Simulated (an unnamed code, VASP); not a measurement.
# ScF3 in two plane-wave programs

One calculation is typed for both programs; each brings its own data sets and cutoff. How far apart do they land?

Calculated with the unnamed code; plane waves, with VASP 6.6.1 beside it; relaxation of cell and atoms at r2SCAN.

**1. Set-up**

It takes space group Pm-3m (No. 221, cubic). The conventional cell has a = 4.052 Å, b = 4.052 Å, c = 4.052 Å, α = 90.00°, β = 90.00°, γ = 90.00°. Nearest to Sc lie 6 F at 2.03 Å. F has 2 Sc at 2.03 Å nearest. Farther neighbours and most contacts between anions are not listed.

As a file:

```
Sc F
1.0
     4.05218    0.00000    0.00000
     0.00000    4.05218    0.00000
     0.00000    0.00000    4.05218
Sc F
1 3
Cartesian
  0.0000 0.0000 0.0000
  0.0000 0.0000 2.0261
  0.0000 2.0261 0.0000
  2.0261 0.0000 0.0000
```

**2. VASP: relaxation of cell and atoms, r2SCAN**

The relaxed volume is the usual yardstick between codes: its relative difference is about their pressure difference at one cell divided by the bulk modulus.

Lines of VASP's logs that name or quote its potential files are left out.

INCAR

```
SYSTEM = ScF3
PREC = Accurate
ENCUT = 520
EDIFF = 1E-06
NELM = 100
ISMEAR = 0
SIGMA = 0.03
LREAL = .FALSE.
ALGO = Normal
METAGGA = R2SCAN
LASPH = .TRUE.
NBANDS = 22
LORBIT = 11
LWAVE = .FALSE.
LCHARG = .FALSE.
KPAR = 4
IBRION = 2
NSW = 50
ISIF = 3
EDIFFG = -0.004
```

POSCAR

```
ScF3
1.0
    4.0521798115      0.0000000000      0.0000000000
    0.0000000000      4.0521798115      0.0000000000
    0.0000000000      0.0000000000      4.0521798115
Sc F
1 3
Direct
    0.0000000000      0.0000000000      0.0000000000
    0.0000000000      0.0000000000      0.5000000000
    0.0000000000      0.5000000000      0.0000000000
    0.5000000000      0.0000000000      0.0000000000
```

KPOINTS

```
Automatic mesh
0
Gamma
6 6 6
0 0 0
```

Potentials, in the order of the species: Sc_sv and F (PBE family, release 64).

Command:

```console
$ mpirun -np 4 vasp_std
```

Numbers of over 12 decimals in the logs are rounded to 6 here.

The log of the run:

```text
[banner, memory and clock lines left out]
running    4 mpi-ranks, on    1 nodes
 distrk:  each k-point on    1 cores,    4 groups
 distr:  one band on    1 cores,    1 groups

 POSCAR found type information on POSCAR ScF
 POSCAR found :  2 types and       4 ions
|                                                                             |
|               ----> ADVICE to this user running VASP <----                  |
|                                                                             |
|     You enforced a specific xc type in the INCAR file but a different       |
|     [... a line on the potential file left out ...]
|     I HOPE YOU KNOW WHAT YOU ARE DOING!                                     |
|                                                                             |

 LDA part: xc-table for (None), standard interpolation
 POSCAR, INCAR and KPOINTS ok, starting setup
 FFT: planning ... GRIDC
 FFT: planning ... GRID_SOFT
 FFT: planning ... GRID
 WAVECAR not read
 entering main loop
       N       E                     dE             d eps       ncg     rms          rms(c)
DAV:   1     0.417938076573E+03    0.41794E+03   -0.15743E+04   880   0.149E+03
DAV:   2    -0.114175062158E+02   -0.42936E+03   -0.41201E+03  1168   0.472E+02
DAV:   3    -0.509901595638E+02   -0.39573E+02   -0.39066E+02  1312   0.168E+02
DAV:   4    -0.519478608343E+02   -0.95770E+00   -0.95550E+00  1116   0.247E+01
DAV:   5    -0.519755874105E+02   -0.27727E-01   -0.27721E-01  1140   0.405E+00    0.161E+01
DAV:   6    -0.375271935010E+02    0.14448E+02   -0.90990E+00  1434   0.475E+01    0.582E+00
DAV:   7    -0.376240688432E+02   -0.96875E-01   -0.30514E+00  1298   0.179E+01    0.370E+00
DAV:   8    -0.376915218927E+02   -0.67453E-01   -0.11407E+00  1372   0.119E+01    0.217E+00
DAV:   9    -0.376376025601E+02    0.53919E-01   -0.15102E-01  1312   0.574E+00    0.721E-01
DAV:  10    -0.376312857177E+02    0.63168E-02   -0.26002E-02   922   0.133E+00    0.258E-01
DAV:  11    -0.376313371453E+02   -0.51428E-04   -0.11191E-02  1160   0.890E-01    0.106E-01
DAV:  12    -0.376311908242E+02    0.14632E-03   -0.80526E-04  1216   0.322E-01    0.111E-02
DAV:  13    -0.376312252807E+02   -0.34457E-04   -0.14465E-04  1156   0.104E-01    0.295E-02
DAV:  14    -0.376312136639E+02    0.11617E-04   -0.64427E-05  1246   0.682E-02    0.182E-03
DAV:  15    -0.376312138637E+02   -0.19979E-06   -0.11554E-06   602   0.962E-03
   1 F= -.37631214E+02 E0= -.37631214E+02  d E =-.376312E+02
 curvature:   0.00 expect dE= 0.000E+00 dE for cont linesearch  0.000E+00
 trial: gam= 0.00000 g(F)=  0.000E+00 g(S)=  0.382E-02 ort = 0.000E+00 (trialstep = 0.100E+01)
 search vector abs. value=  0.382E-02
 bond charge predicted
       N       E                     dE             d eps       ncg     rms          rms(c)
DAV:   1    -0.376724596723E+02   -0.41246E-01   -0.10130E+00  1028   0.103E+01    0.172E+00
DAV:   2    -0.376358292880E+02    0.36630E-01   -0.13439E-01   886   0.285E+00    0.599E-01
DAV:   3    -0.376324546630E+02    0.33746E-02   -0.90838E-03  1066   0.174E+00    0.166E-01
DAV:   4    -0.376320327751E+02    0.42189E-03   -0.91749E-04  1216   0.428E-01    0.100E-01
DAV:   5    -0.376320227315E+02    0.10044E-04   -0.12229E-04  1104   0.119E-01    0.364E-02
DAV:   6    -0.376320365698E+02   -0.13838E-04   -0.79616E-06   988   0.309E-02    0.418E-03
DAV:   7    -0.376320389061E+02   -0.23363E-05   -0.42203E-07   596   0.699E-03    0.115E-03
DAV:   8    -0.376320390862E+02   -0.18007E-06   -0.88516E-08   614   0.409E-03
   2 F= -.37632039E+02 E0= -.37632039E+02  d E =-.825222E-03
 trial-energy change:   -0.000825  1 .order   -0.000956   -0.003820    0.001909
 step:   0.6351(harm=  0.6668)  dis= 0.00000  next Energy=   -37.632394 (dE=-0.118E-02)
 bond charge predicted
       N       E                     dE             d eps       ncg     rms          rms(c)
DAV:   1    -0.376377103935E+02   -0.56715E-02   -0.13551E-01  1040   0.377E+00    0.626E-01
DAV:   2    -0.376329001670E+02    0.48102E-02   -0.17965E-02   886   0.104E+00    0.214E-01
DAV:   3    -0.376324713586E+02    0.42881E-03   -0.11324E-03  1070   0.612E-01    0.589E-02
DAV:   4    -0.376324121477E+02    0.59211E-04   -0.12787E-04  1202   0.160E-01    0.338E-02
DAV:   5    -0.376324009173E+02    0.11230E-04   -0.16300E-05  1110   0.412E-02    0.119E-02
DAV:   6    -0.376323972885E+02    0.36288E-05   -0.71994E-07   602   0.100E-02    0.178E-03
DAV:   7    -0.376323965810E+02    0.70755E-06   -0.16382E-07   572   0.530E-03
   3 F= -.37632397E+02 E0= -.37632397E+02  d E =-.118272E-02
 curvature:  -0.33 expect dE=-0.164E-05 dE for cont linesearch -0.164E-05
 trial: gam=-0.03474 g(F)=  0.311E-67 g(S)=  0.496E-05 ort = 0.138E-03 (trialstep = 0.927E+00)
 search vector abs. value=  0.655E-08
 reached required accuracy - stopping structural energy minimisation
```

OUTCAR, selected parts (step 2):

```text
ion  position               nearest neighbor table
   1  0.000  0.000  0.000-   2 2.03   3 2.03   4 2.03   2 2.03   3 2.03   4 2.03
   2  0.000  0.000  0.500-   1 2.03   1 2.03
   3  0.000  0.500  0.000-   1 2.03   1 2.03
   4  0.500  0.000  0.000-   1 2.03   1 2.03

  LATTYP: Found a simple cubic cell.
 ALAT       =     4.0521798115

 Subroutine GETGRP returns: Found 48 space group operations
 (whereof 48 operations were pure point group operations)

The static configuration has the point symmetry O_h .

 Found     20 irreducible k-points:

   k-points           NKPTS =     20   k-points in BZ     NKDIM =     20   number of bands    NBANDS=     22

   dimension x,y,z NGX =    30 NGY =   30 NGZ =   30
   dimension x,y,z NGXF=    60 NGYF=   60 NGZF=   60

   ENCUT  =  520.0 eV  38.22 Ry    6.18 a.u.   7.53  7.53  7.53*2*pi/ulx,y,z

   NELECT =      32.0000    total number of electrons

 k-points in reciprocal lattice and weights: Automatic mesh
   0.00000000  0.00000000  0.00000000       0.005
   0.16666667  0.00000000  0.00000000       0.028
   0.33333333  0.00000000  0.00000000       0.028
   0.50000000  0.00000000  0.00000000       0.014
   0.16666667  0.16666667  0.00000000       0.056
   0.33333333  0.16666667  0.00000000       0.111
   0.50000000  0.16666667  0.00000000       0.056
   0.33333333  0.33333333  0.00000000       0.056
   0.50000000  0.33333333  0.00000000       0.056
[...]
0.50000000  0.50000000  0.33333333       0.028
   0.50000000  0.50000000  0.50000000       0.005

 average (electrostatic) potential at core
       1 -55.6399       2 -84.1340       3 -84.1340       4 -84.1340

 E-fermi :  -3.9008

 k-point     1 :       0.0000    0.0000    0.0000
  band No.  band energies     occupation
    ...
     12      -4.7305      2.00000
     13      -4.7305      2.00000
     14      -4.6848      2.00000
     15      -4.6848      2.00000
     16      -4.6848      2.00000
     17       2.7962      0.00000
     18       2.7962      0.00000
     19       2.7962      0.00000
     20       4.3356      0.00000
     21       4.3356      0.00000
    ...

 k-point     2 :       0.1667    0.0000    0.0000
  band No.  band energies     occupation
    ...
     12      -4.8360      2.00000
     13      -4.8360      2.00000
     14      -4.7586      2.00000
     15      -4.6978      2.00000
     16      -4.6978      2.00000
     17       2.8054      0.00000
     18       3.0037      0.00000
     19       3.0037      0.00000
     20       4.3420      0.00000
     21       4.6334      0.00000
    ...

 k-point     3 :       0.3333    0.0000    0.0000
  band No.  band energies     occupation
    ...
     12      -5.0919      2.00000
     13      -5.0919      2.00000
     14      -4.8143      2.00000
     15      -4.6958      2.00000
     16      -4.6958      2.00000
     17       2.8239      0.00000
     18       3.4186      0.00000
     19       3.4186      0.00000
     20       4.3544      0.00000
     21       5.2628      0.00000
    ...

  Total       -0.0117120     -0.0117120     -0.0117120      0.0000000      0.0000000     -0.0000000
  in kB       -0.2841330     -0.2841330     -0.2841330      0.0000000      0.0000000     -0.0000000
  external PRESSURE =      -0.2841330 kB  Pullay stress =       0.0000000 kB

  energy-cutoff  :      520.00
  volume of cell :       66.04
      direct lattice vectors                 reciprocal lattice vectors
     4.042093465  0.000000000  0.000000000     0.247396555 -0.000000000 -0.000000000
     0.000000000  4.042093465  0.000000000    -0.000000000  0.247396555  0.000000000
     0.000000000 -0.000000000  4.042093465    -0.000000000 -0.000000000  0.247396555

 POSITION                                       TOTAL-FORCE (eV/Angst)
 -----------------------------------------------------------------------------------
      0.00000      0.00000      0.00000        -0.000000      0.000000      0.000000
      0.00000     -0.00000      2.02105         0.000000     -0.000000      0.000000
      0.00000      2.02105      0.00000         0.000000      0.000000      0.000000
      2.02105      0.00000      0.00000        -0.000000      0.000000      0.000000
 -----------------------------------------------------------------------------------
    total drift:                                0.000000      0.000000      0.000000

  FREE ENERGIE OF THE ION-ELECTRON SYSTEM (eV)
  ---------------------------------------------------
  free  energy   TOTEN  =       -37.6323965810 eV

  energy  without entropy=      -37.6323965810  energy(sigma->0) =      -37.63239658

 reached required accuracy - stopping structural energy minimisation

 total charge
# of ion       s       p       d       tot
------------------------------------------
    1        2.178   6.240   0.877   9.296
    2        1.740   4.419   0.000   6.159
    3        1.740   4.419   0.000   6.159
    4        1.740   4.419   0.000   6.159
--------------------------------------------------
tot          7.399  19.496   0.877  27.772

[... 3 further parts left out ...]
```

CONTCAR:

```
ScF3
   1.00000000000000
     4.0420934645188202    0.0000000000000000    0.0000000000000000
     0.0000000000000000    4.0420934645188202    0.0000000000000000
     0.0000000000000000   -0.0000000000000000    4.0420934645188202
  Sc              F
     1     3
Direct
     0.0000000000000000    0.0000000000000000    0.0000000000000000
     0.0000000000000000    0.0000000000000000    0.5000000000000000
     0.0000000000000000    0.5000000000000000    0.0000000000000000
     0.5000000000000000    0.0000000000000000    0.0000000000000000
```

**3. The unnamed code: relaxation of cell and atoms, r2SCAN**

The unnamed code runs on its default PAW (the set named soft_2) files.

The same cell, functional, mesh and smearing now go to the unnamed code, which takes its cutoff from its data sets.

input.yaml

```yaml
crystal:
  lattice:
    - [4.0521798115, 0.0, 0.0]
    - [0.0, 4.0521798115, 0.0]
    - [0.0, 0.0, 4.0521798115]
  atoms:
    - { symbol: Sc, position: [0.0, 0.0, 0.0] }
    - { symbol: F, position: [0.0, 0.0, 0.5] }
    - { symbol: F, position: [0.0, 0.5, 0.0] }
    - { symbol: F, position: [0.5, 0.0, 0.0] }
hamiltonian:
  xc: r2scan
  pseudopotentials: { kind: paw }
kpoints:
  mp_grid: { grid: [6, 6, 6] }
scf:
  occupations: { method: gaussian, width: 0.03 }
relax:
  f_tol: 0.01
  max_steps: 60
  cell: { stress_tol: 0.05 }
output:
  forces: true
  stress: true
```

Command:

```console
$ dft run input.yaml --threads 4 --pin off --max-ram 9216MiB --backend cpu --events-out ev --progress --plain --runs-dir out
```

The log of the run:

```text
Engine: dft, x86_64-unknown-linux-gnu
Pseudopotentials: kind: paw
Pseudopotential: Sc, paw, valence charge 11, recommended cutoff 500 eV (meta_gga), Sc.paw
Pseudopotential: F, paw, valence charge 7, recommended cutoff 500 eV (meta_gga), F.paw
Functional definition: r2SCAN
  parameter k0 = 0.174
  parameter k1 = 0.065
  parameter a1 = 4.9479
  exchange = r2scan_x(k0 = k0, k1 = k1, a1 = a1)
  correlation = r2scan_c
Crystal: 4 atoms, lattice volume = 66.537 Å³
Basis set: ecut = 500 eV, 1743 PW (Γ), exchange–correlation on 120×120×120 points (64 copies of the dense FFT grid, shifted against one another)
Bands: 20, of which v1, the nominal top of the filled ones, is band 16 counted from 1 (15 counted from 0)
Symmetry: 48 space group operations
Space group: Pm-3m (ITA 221), of the structure as read, at distance tolerance 4.1e-5 Å
k-points: 20 of 216
Non-local potential: Sc, projectors of the file, l = 0: 3, l = 1: 2, l = 2: 3, l = 3: 1
Non-local potential: F, projectors of the file, l = 0: 2, l = 1: 2, l = 2: 1
PAW form: soft (Blöchl's): semilocal exchange-correlation on the pseudo side does not see the compensation charge
PAW frozen core: Sc, regenerated for the run's functional (the file was generated under x = pbe(κ = 0.804, μ = 0.219515), c = pbe(β = 0.066725))
PAW frozen core: F, regenerated for the run's functional (the file was generated under x = pbe(κ = 0.804, μ = 0.219515), c = pbe(β = 0.066725))
PAW one-centre angular grid: Sc, 590 points (default); XC on 160 Gauss nodes
PAW one-centre angular grid: F, 302 points (default); XC on 160 Gauss nodes
Initial density: superposition of atomic densities (neutral atoms: chi_scale 0, normalization atom), corrected by the library's trained network
Initial wavefunctions: pseudopotential atomic-orbital guess
Functional: x = r2scan, c = r2scan; τ floored in thin density (d = 2e-4 eV/Å³)
SCF iter   1: F=—  HF=-4578.160662 eV  |F-HF|=—  |Δ(HF+E_count)|=         —  Δρ=1.32e-2  dr2=1.17e-1  dr2_τ=1.16e-1  ethr=1.77e-3  ⟨swp⟩=5.8  Hψ=1749  notcnv=0
preconditioner: auto → Resta (q_TF=auto, 2.415 Å⁻¹)  ε∞=2.8  [insulator: Δε(μ)=7.437 eV  Ē_g=18.508 eV  σ=0.030 eV  W_gap=1.00  n_scr=18 (ndim 8)  ℏωp=24.9 eV  f_vac=0.297  D(μ)=0.00/eV (n_scr^D=0)  ε∞_Penn≈2.8]
SCF iter   2: F=—  HF=-4578.197901 eV  |F-HF|=—  |Δ(HF+E_count)|=   3.72e-2  Δρ=5.44e-3  dr2=6.54e-3  dr2_τ=2.91e-3  ethr=3.67e-4  ⟨swp⟩=2.1  Hψ=869  notcnv=0
SCF iter   3: F=—  HF=-4578.197021 eV  |F-HF|=—  |Δ(HF+E_count)|=   8.79e-4  Δρ=2.03e-3  dr2=1.55e-3  dr2_τ=2.42e-4  ethr=2.04e-5  ⟨swp⟩=3.0  Hψ=780  notcnv=0
SCF iter   4: F=—  HF=-4578.196778 eV  |F-HF|=—  |Δ(HF+E_count)|=   2.44e-4  Δρ=3.56e-4  dr2=3.48e-5  dr2_τ=1.12e-5  ethr=4.83e-6  ⟨swp⟩=2.0  Hψ=779  notcnv=0
SCF iter   5: F=—  HF=-4578.196797 eV  |F-HF|=—  |Δ(HF+E_count)|=   1.95e-5  Δρ=4.22e-5  dr2=1.05e-6  dr2_τ=1.57e-7  ethr=1.09e-7  ⟨swp⟩=2.0  Hψ=623  notcnv=0
SCF iter   6: F=—  HF=-4578.196799 eV  |F-HF|=—  |Δ(HF+E_count)|=   1.95e-6  Δρ=1.15e-5  dr2=1.02e-7  dr2_τ=7.10e-9  ethr=3.13e-10  ⟨swp⟩=4.2  Hψ=1446  notcnv=0
SCF iter   7: F=-4578.196799 eV  HF=-4578.196799 eV  |F-HF|=1.99e-8  |Δ(HF+E_count)|=   1.77e-7  Δρ=1.72e-6  dr2=3.33e-9  dr2_τ=9.37e-11  ethr=3.13e-10  ⟨swp⟩=4.0  Hψ=1226  notcnv=0
SCF 1 converged in 7 iterations: F = -4578.196799 eV  dr2 = 3.33e-9
  greatest PAW one-centre occupation: 0.998 electrons in one spin orbital (limit 2), on the Sc atom at site 0 (counted from 0), in its partial waves of l = 0
relax step   1: F+E_penalty+E_count = -4578.19679913 eV  Δ(F+E_penalty+E_count) = +0.000e0 eV  max|allowed force component| = 7.172e-29 eV/Å  Δτ_max = 0.0000 Å  P = -1.538 GPa  Ω = 66.537 Å³  (7 SCF iters, dr2 threshold 1.00e-7 eV, accepted)
[...]
relax step   2: F+E_penalty+E_count = -4578.20209195 eV  Δ(F+E_penalty+E_count) = -5.293e-3 eV  max|allowed force component| = 2.164e-29 eV/Å  Δτ_max = 0.0000 Å  P = -0.487 GPa  Ω = 65.793 Å³  energy of the carried Pulay correction = +5.594e-4 eV  (5 SCF iters, dr2 threshold 4.00e-7 eV, accepted)
[...]
relax step   3: F+E_penalty+E_count = -4578.20285788 eV  Δ(F+E_penalty+E_count) = -7.659e-4 eV  max|allowed force component| = 2.319e-30 eV/Å  Δτ_max = 0.0000 Å  P = +0.012 GPa  Ω = 65.455 Å³  energy of the carried Pulay correction = +8.174e-4 eV  (5 SCF iters, dr2 threshold 4.00e-7 eV, accepted)
[...]
relax step   4: F+E_penalty+E_count = -4578.20191321 eV  Δ(F+E_penalty+E_count) = +9.447e-4 eV  max|allowed force component| = 4.848e-30 eV/Å  Δτ_max = 0.0000 Å  P = +0.021 GPa  Ω = 65.455 Å³  stress off target by 2.13e-2 GPa  SCF on the basis re-selected at this cell (its energy is not comparable with the rows above)  (6 SCF iters)
basis re-selected at this cell: Δ(F+E_penalty+E_count) = +9.447e-4 eV, ΔP = +0.009 GPa vs the last step (what re-selecting the basis moved, of the pressure what is left beyond the Pulay correction that the steps carried, after the strain that the cell walked since its last selection, with what the two solves' SCF thresholds leave and, on support functions, any second-order correction that the steps lacked; it is no m [...]
SCF converged after 6 iterations
Free energy (F): -4578.201913 eV
Harris-Foulkes:  -4578.201913 eV  (|F-HF|=4.55e-12)
Internal energy: -4578.201913 eV  (E = F + TS)
E sigma→0 (E₀):  -4578.201913 eV
Fermi energy:    2.588066 eV
--- Per-component energies (eV) ---
  E_band       = -425.352774
  E_kinetic    = 886.588277
  E_local      = -3385.620695  (includes V_loc(G=0)·N_el)
  E_nonlocal   = 293.670244
  E_hartree    = 1282.042885
  E_xc         = -339.748729
  E_vxc        = -493.391434  (∫ρ·V_xc dr)
  E_paw        = -1571.198146  (= ΣΔE_a)
  E_vpaw       = -326.305811  (= ΣTr[D̂ρ^β])
  E_aug_tail   = 0.003327  (compensation charges beyond the density's cutoff)
  E_vtau       = 35.617619  (kinetic-family band-sum trace: ∫τ·v_τ [+ j·A + Jᵃ·Aᵃ] dr)
  E_ewald      = -1743.606411
  E_core_change = -0.332666  (= ΣΔE_core)
  E_smearing   = -0.000000  (= −TS)
  E_closure    = -0.000000  (closes the sum)
  Σ components = -4578.201913   (vs F -4578.201913, Δ=0.00e0)
--- Forces (eV/Å), atoms counted from 1 ---
  atom   1  Sc     0.00000000    -0.00000000    -0.00000000
  atom   2  F      0.00000000    -0.00000000     0.00000000
  atom   3  F      0.00000000     0.00000000    -0.00000000
  atom   4  F      0.00000000    -0.00000000     0.00000000
  max |Σ_I F_I| component: 5.85e-30 eV/Å
--- Stress (GPa, compression-positive) ---
        0.021298      -0.000000       0.000000
       -0.000000       0.021298       0.000000
        0.000000       0.000000       0.021298
  P = ⅓ Tr σ = 0.0213 GPa (0.213 kbar)
--- Relaxed structure (3 steps of the walk, 3 accepted, 1 SCFs on fresh bases) ---
  F+E_penalty+E_count = -4578.20191321 eV   max|allowed force component| = 4.848e-30 eV/Å   (the final SCF, on the basis selected at the relaxed cell)
  cell:  # Å, volume = 65.4545 Å³
    - [4.030076, 0.0, 0]
    - [0, 4.030076, 0.0]
    - [0, 0.0, 4.030076]
  atoms:
    - { symbol: Sc, position: [0, 0, 0] }
    - { symbol: F, position: [0, 0, 0.5] }
    - { symbol: F, position: [0, 0.5, 0] }
    - { symbol: F, position: [0.5, 0, 0] }
```

Elapsed: 8.8 s, on 4 threads of Intel Xeon Platinum 8259CL at 2.50GHz (Skylake/Cascade Lake), shared host; peak memory 0.71 GiB; 18 s of CPU time.

**4. Comparison**

Known differences besides the PAW data sets themselves: VASP keeps PBE cores, the unnamed code makes them for the functional; both relaxations stop at a tolerance, which leaves soft axes loose, and VASP keeps its plane-wave basis; the cutoff is 500 eV in the unnamed code and 520 eV in VASP; the unnamed code adds a Pulay correction to the stress that steers its cell, VASP none. Total energies have different zeros and are not compared.

Compared:

```tsv
quantity	unnamed code	VASP	difference
volume (Å³)	65.45	66.04	-0.89 %
edge a after relaxation, in the typed setting (Å)	4.030	4.042	-0.30 %
```

The walks stopped with 0.02 GPa left in the unnamed code and -0.03 GPa in VASP; each walk ends within a tolerance, so the volume difference is uncertain by about these residues over the bulk modulus, most in soft cells.

**5. What came out**

| Item | Value |
| --- | --- |
| difference in volume (relaxation of cell and atoms, r2SCAN) | -0.89 % |

**Reading.** The difference in volume is -0.89 % (relaxation of cell and atoms, r2SCAN), within the 1.2 % picked in this series as the mark of a large difference, as far as the stopping tolerances let one tell. Differences of this kind measure data sets and numerical settings, not the functional's error against experiment.

[Lines on the potential files, build, host, timing and source positions are cut from VASP's logs without a mark.]

[Logs are printed without paths, hosts, clocks, repeated set-up lines and the standing remarks that a program may print on its own settings, such as how far it seeks lower states.]

[Hosts, paths, dates, database ids (printed as entryN), source tags and the programs' standing remarks are cut or masked in the printed files.]
